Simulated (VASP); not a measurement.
# CdS in VASP: single point with PBEsol

Aim: the single point of CdS with PBEsol.

All numbers are computed with VASP 6.6.1; they aren't measurements. Logs are shortened: lines on timing, memory, paths and dates and some standing lists are left out, and cuts for length are marked.

**1. The cell of the first run**

The cell holds a slab with vacuum, 8 atoms: a = 4.150 Å, b = 6.737 Å, c = 17.792 Å, α = 90.00°, β = 90.00°, γ = 90.00°.

**2. Single point, PBEsol**

POSCAR reads:

```
CdS
1.0
    4.1500000000      0.0000000000      0.0000000000
    0.0000000000      6.7370000000      0.0000000000
    0.0000000000      0.0000000000     17.7920072343
Cd S
4 4
Direct
    0.5000000000      0.4618589976      0.5978128969
    1.0000000000      0.0217127860      0.5787335256
    1.0000000000      0.5217127860      0.4212664744
    0.5000000000     -0.0381410024      0.4021871031
    0.5000000000      0.1263070272      0.6454713854
    1.0000000000      0.6401211892      0.5608835913
    1.0000000000      0.1401211892      0.4391164087
    0.5000000000      0.6263070272      0.3545286146
```

INCAR.step1 reads:

```
ALGO = Normal
EDIFF = 1E-6
ENCUT = 520
GGA = PS
ISIF = 2
ISMEAR = -1
LASPH = T
LCHARG = T
LREAL = F
LWAVE = F
NBANDS = 46
NELM = 100
PREC = Accurate
SIGMA = 0.02
```

KPOINTS.step1 reads:

```
k-points
0
Gamma
  6 4 1
```

INCAR.step2 reads:

```
ALGO = Normal
EDIFF = 1E-6
ENCUT = 520
GGA = PS
ICHARG = 11
ISIF = 2
ISMEAR = 0
LASPH = T
LCHARG = F
LORBIT = 10
LREAL = F
LWAVE = F
NEDOS = 2001
NELM = 100
PREC = Accurate
SIGMA = 0.02
```

KPOINTS.step2 reads:

```
k-points
0
Gamma
  9 6 1
```

Potentials or basis: VASP PAW PBE potentials, release 64 (Cd, S).

On the command line:

```
$ cat potpaw_PBE.64/Cd/POTCAR potpaw_PBE.64/S/POTCAR > POTCAR
$ cp INCAR.step1 INCAR
$ cp KPOINTS.step1 KPOINTS
$ mpirun -np 1 vasp_std > vasp.out
$ cp INCAR.step2 INCAR
$ cp KPOINTS.step2 KPOINTS
$ mpirun -np 1 vasp_std > vasp.out
```

OUTCAR:

```text
EDIFF = 1E-6
   ENCUT = 520
   GGA = PS
   ICHARG = 11
   ISIF = 2
   ISMEAR = 0
   LASPH = T
   LORBIT = 10
   LREAL = F
   NELM = 100
   PREC = Accurate

 ion  position               nearest neighbor table
   1  0.500  0.462  0.598-   5 2.41   6 2.49   6 2.49   2 3.64   2 3.64
   2  0.000  0.022  0.579-   5 2.49   5 2.49   6 2.59   7 2.61   1 3.64   1 3.64
   3  0.000  0.522  0.421-   8 2.49   8 2.49   7 2.59   6 2.61   4 3.64   4 3.64
   4  0.500  0.962  0.402-   8 2.41   7 2.49   7 2.49   3 3.64   3 3.64
   5  0.500  0.126  0.645-   1 2.41   2 2.49   2 2.49
   6  0.000  0.640  0.561-   1 2.49   1 2.49   2 2.59   3 2.61
   7  0.000  0.140  0.439-   4 2.49   4 2.49   3 2.59   2 2.61
   8  0.500  0.626  0.355-   4 2.41   3 2.49   3 2.49

  LATTYP: Found a simple orthorhombic cell.
 ALAT       =     4.1500000000
 B/A-ratio  =     1.6233734940
 C/A-ratio  =     4.2872306589

  Lattice vectors:

 A1 = (   4.1500000000,   0.0000000000,   0.0000000000)
 A2 = (   0.0000000000,   6.7370000000,   0.0000000000)
 A3 = (   0.0000000000,   0.0000000000,  17.7920072343)

Analysis of symmetry for initial positions (statically):
=====================================================================
 Subroutine PRICEL returns:
 Original cell was already a primitive cell.

 Routine SETGRP: Setting up the symmetry group for a
 simple orthorhombic supercell.

 Subroutine GETGRP returns: Found  4 space group operations
 (whereof  2 operations were pure point group operations)
 out of a pool of  8 trial point group operations.

The static configuration has the point symmetry C_1h.
 The point group associated with its full space group is C_2v.

Analysis of symmetry for dynamics (positions and initial velocities):
=====================================================================
 Subroutine PRICEL returns:
 Original cell was already a primitive cell.

 Routine SETGRP: Setting up the symmetry group for a
 simple orthorhombic supercell.

 Subroutine GETGRP returns: Found  4 space group operations
 (whereof  2 operations were pure point group operations)
 out of a pool of  8 trial point group operations.

The dynamic configuration has the point symmetry C_1h.
 The point group associated with its full space group is C_2v.

 Subroutine INISYM returns: Found  4 space group operations
 (whereof  2 operations are pure point group operations),
 and found     1 'primitive' translations

----------------------------------------------------------------------------------------

                                     Primitive cell

  volume of cell :     497.4387

  direct lattice vectors                    reciprocal lattice vectors
     4.150000000  0.000000000  0.000000000     0.240963855  0.000000000  0.000000000
     0.000000000  6.737000000  0.000000000     0.000000000  0.148434021  0.000000000
     0.000000000  0.000000000 17.792007234     0.000000000  0.000000000  0.056205013

  length of vectors
     4.150000000  6.737000000 17.792007234     0.240963855  0.148434021  0.056205013

  position of ions in fractional coordinates (direct lattice)
     0.500000000  0.461858998  0.597812897
     0.000000000  0.021712786  0.578733526
     0.000000000  0.521712786  0.421266474
     0.500000000  0.961858998  0.402187103
     0.500000000  0.126307027  0.645471385
     0.000000000  0.640121189  0.560883591
     0.000000000  0.140121189  0.439116409
     0.500000000  0.626307027  0.354528615

  ion indices of the primitive-cell ions
   primitive index   ion index
                 1           1
                 2           2
                 3           3
                 4           4
                 5           5
                 6           6
                 7           7
                 8           8

----------------------------------------------------------------------------------------

 KPOINTS: k-points

Automatic generation of k-mesh.
 Grid dimensions read from file:
 generate k-points for:    9    6    1

 Generating k-lattice:

  Cartesian coordinates                     Fractional coordinates (reciprocal lattice)
     0.026773762  0.000000000  0.000000000     0.111111111  0.000000000  0.000000000
     0.000000000  0.024739004  0.000000000     0.000000000  0.166666667  0.000000000
     0.000000000  0.000000000  0.056205013     0.000000000  0.000000000  1.000000000

  Length of vectors
     0.026773762  0.024739004  0.056205013

  Shift w.r.t. Gamma in fractional coordinates (k-lattice)
     0.000000000  0.000000000  0.000000000

 Subroutine IBZKPT returns following result:
 ===========================================

 Found     20 irreducible k-points:

 Following reciprocal coordinates:
            Coordinates               Weight
  0.000000  0.000000  0.000000      1.000000
  0.111111  0.000000  0.000000      2.000000
  0.222222  0.000000  0.000000      2.000000
  0.333333  0.000000  0.000000      2.000000
  0.444444  0.000000  0.000000      2.000000
  0.000000  0.166667  0.000000      2.000000
[... 12 lines left out ...]
  0.333333  0.500000  0.000000      2.000000
  0.444444  0.500000  0.000000      2.000000
   k-points           NKPTS =     20   k-points in BZ     NKDIM =     20   number of bands    NBANDS=     43
   number of dos      NEDOS =   2001   number of ions     NIONS =      8
   total plane-waves  NPLWV = 224000
   dimension x,y,z NGX =    32 NGY =   50 NGZ =  140
   dimension x,y,z NGXF=    64 NGYF=  100 NGZF=  280
   ions per type =               4   4
   NGX,Y,Z   is equivalent  to a cutoff of  12.82, 12.34, 13.08 a.u.
   NGXF,Y,Z  is equivalent  to a cutoff of  25.64, 24.68, 26.16 a.u.
 SYSTEM =  unknown system
   PREC   = accura    normal or accurate (medium, high low for compatibility)
   ISTART =      0    job   : 0-new  1-cont  2-samecut
   ICHARG =     11    charge: 1-file 2-atom 10-const
   ISPIN  =      1    spin polarized calculation?
   LNONCOLLINEAR =      F non collinear calculations
   LSORBIT =      F    spin-orbit coupling
   LASPH  =      T    aspherical Exc in radial PAW
   ENCUT  =  520.0 eV  38.22 Ry    6.18 a.u.   7.72 12.53 33.08*2*pi/ulx,y,z
   NELM   =    100;   NELMIN=  2; NELMDL=  0     # of ELM steps
   EDIFF  = 0.1E-05   stopping-criterion for ELM
   LREAL  =      F    real-space projection
   EDIFFG = 0.1E-04   stopping-criterion for IOM
   NSW    =      0    number of steps for IOM
   IBRION =     -1    ionic relax: 0-MD 1-quasi-New 2-CG
   NFREE  =      0    steps in history (QN), initial steepest desc. (CG)
   ISIF   =      2    stress and relaxation
   ISYM   =      2    0-nonsym 1-usesym 2-fastsym
   POTIM  = 0.5000    time-step for ionic-motion
   TEBEG  =    0.0;   TEEND  =   0.0 temperature during run
   PSTRESS=    0.0 pullay stress
   NELECT =      72.0000    total number of electrons
   NUPDOWN=      -1.0000    fix difference up-down
   EMIN   =  10.00;   EMAX   =-10.00  energy-range for DOS
   EFERMI =   0.00;   METHOD = LEGACY
   ISMEAR =     0;   SIGMA  =   0.02  broadening in eV -4-tet -1-fermi 0-gaus
   EFERMI_NEDOS =   21; number of points for ismear=-14 and -15
   IALGO  =     38    algorithm
   IMIX   =      4    mixing-type and parameters
     AMIX     =   0.40;   BMIX     =  1.00
     AMIX_MAG =   1.60;   BMIX_MAG =  1.00
  volume/ion in A,a.u.               =      62.18       419.61
  Fermi-wavevector in a.u.,A,eV,Ry     =   0.859553  1.624319 10.052402  0.738831
  Thomas-Fermi vector in A             =   1.976925
   LORBIT       =     10    0 simple, 1 ext, 2 COOP (PROOUT), +10 PAW based schemes
   GGA     = PS    functional components
   LHFCALC =     F    Hartree Fock is set to
   AEXX    =    0.0000 exact exchange contribution
   IVDW    =     0    specifies the selected vdW correction
   LEPSILON=     F    determine dielectric tensor
   LRPA    =     F    only Hartree local field effects (RPA)
 non-spin polarized calculation
 Gauss-broadening in eV      SIGMA  =   0.02
  energy-cutoff  :      520.00
  volume of cell :      497.44
 maximum number of plane-waves:     13461
 NGX is ok and might be reduce to    32

 number of electron      71.9999994 magnetization

 Free energy of the ion-electron system (eV)
  ---------------------------------------------------
  ext. energy  EPLUGINS =         0.00000000
  ---------------------------------------------------
  free energy    TOTEN  =       -25.96833705 eV

  energy without entropy =      -25.96833705  energy(sigma->0) =      -25.96833705

 E-fermi :  -2.9718     XC(G=0):  -4.2986

 val. band max:       -3.0568097562   @ k =   0.0000   0.0000   0.0000
 cond. band min:      -1.4487715030   @ k =   0.0000   0.0000   0.0000
 fundamental gap:      1.6080382532
 Fermi energy:        -2.9718188708

 k-point     1 :       0.0000    0.0000    0.0000
  band No.  band energies     occupation
      1     -15.4086      2.00000
      2     -15.1559      2.00000
      3     -14.6722      2.00000
      4     -14.6108      2.00000
      5     -11.0247      2.00000
      6     -10.9932      2.00000
[... 35 lines left out ...]
     42       1.7809      0.00000
     43       2.4131      0.00000

 k-point     2 :       0.1111    0.0000    0.0000
  band No.  band energies     occupation
      1     -15.3801      2.00000
      2     -15.1361      2.00000
      3     -14.6577      2.00000
      4     -14.6032      2.00000
      5     -11.0085      2.00000
      6     -10.9834      2.00000
[... 35 lines left out ...]
     42       1.7011      0.00000
     43       2.4599      0.00000

 k-point     3 :       0.2222    0.0000    0.0000
  band No.  band energies     occupation
      1     -15.3063      2.00000
      2     -15.0858      2.00000
      3     -14.6210      2.00000
      4     -14.5849      2.00000
      5     -10.9558      2.00000
      6     -10.9480      2.00000
[... 35 lines left out ...]
     42       1.7652      0.00000
     43       2.7480      0.00000

 k-point     4 :       0.3333    0.0000    0.0000
  band No.  band energies     occupation
      1     -15.2193      2.00000
      2     -15.0286      2.00000
      3     -14.5794      2.00000
      4     -14.5659      2.00000
      5     -10.8845      2.00000
      6     -10.8713      2.00000
[... 679 lines left out ...]
     42       1.3613      0.00000
     43       2.6626      0.00000

 k-point    19 :       0.3333    0.5000    0.0000
  band No.  band energies     occupation
      1     -15.1071      2.00000
      2     -15.1071      2.00000
      3     -14.5782      2.00000
      4     -14.5782      2.00000
      5     -10.8456      2.00000
      6     -10.8456      2.00000
[... 35 lines left out ...]
     42       1.4763      0.00000
     43       2.4610      0.00000

 k-point    20 :       0.4444    0.5000    0.0000
  band No.  band energies     occupation
      1     -15.0695      2.00000
      2     -15.0695      2.00000
      3     -14.5487      2.00000
      4     -14.5487      2.00000
      5     -10.7954      2.00000
      6     -10.7954      2.00000
[... 35 lines left out ...]
     42       1.6087      0.00000
     43       2.2252      0.00000

------------------------ aborting loop because EDIFF is reached ----------------------------------------

  FORCE on cell =-STRESS in cart. coord.  units (eV):
  Direction    XX          YY          ZZ          XY          YZ          ZX
  --------------------------------------------------------------------------------------
  -------------------------------------------------------------------------------------
  Total       -0.9608008     -0.2255149      0.1188187      0.0000000      0.0000000      0.0000000
  in kB       -3.0945989     -0.7263506      0.3826976      0.0000000      0.0000000      0.0000000
  external PRESSURE =      -1.1460840 kB  Pullay stress =       0.0000000 kB

 VOLUME and BASIS-vectors are now :
 -----------------------------------------------------------------------------
  energy-cutoff  :      520.00
  volume of cell :      497.44
      direct lattice vectors                 reciprocal lattice vectors
     4.150000000  0.000000000  0.000000000     0.240963855  0.000000000  0.000000000
     0.000000000  6.737000000  0.000000000     0.000000000  0.148434021  0.000000000
     0.000000000  0.000000000 17.792007234     0.000000000  0.000000000  0.056205013

 POSITION                                       TOTAL-FORCE (eV/Angst)
 -----------------------------------------------------------------------------------
      2.07500      3.11154     10.63629         0.000000     -0.015306     -0.002564
      0.00000      0.14628     10.29683         0.000000     -0.025022      0.010198
      0.00000      3.51478      7.49518         0.000000     -0.025022     -0.010198
      2.07500      6.48004      7.15572         0.000000     -0.015306      0.002564
      2.07500      0.85093     11.48423         0.000000     -0.003054      0.029114
      0.00000      4.31250      9.97924         0.000000      0.043382      0.003071
      0.00000      0.94400      7.81276         0.000000      0.043382     -0.003071
      2.07500      4.21943      6.30778         0.000000     -0.003054     -0.029114
 -----------------------------------------------------------------------------------
    total drift:                               -0.000000      0.002717      0.000004

  FREE ENERGIE OF THE ION-ELECTRON SYSTEM (eV)
  ---------------------------------------------------
  free  energy   TOTEN  =       -25.9683370544 eV

  energy  without entropy=      -25.9683370544  energy(sigma->0) =      -25.96833705

 total charge

# of ion       s       p       d       tot
------------------------------------------
    1        0.473   0.306   9.548  10.328
    2        0.436   0.326   9.557  10.319
    3        0.436   0.326   9.557  10.319
    4        0.473   0.306   9.548  10.328
    5        1.333   2.338   0.000   3.671
    6        1.322   2.364   0.000   3.685
    7        1.322   2.364   0.000   3.685
    8        1.333   2.338   0.000   3.671
--------------------------------------------------
tot          7.128  10.667  38.210  56.005
```

Wall time 6.7 min (1 thread of Intel Xeon Platinum 8488C (Sapphire Rapids), shared host); peak memory 0.66 GiB.

What came out:

- Valence electrons inside the program's atomic spheres: Cd 10.33, 10.32 (each value once); S 3.67, 3.69 (each value once)

Caveat: the PAW data sets were made with another functional, which shifts forces and pressure a little.
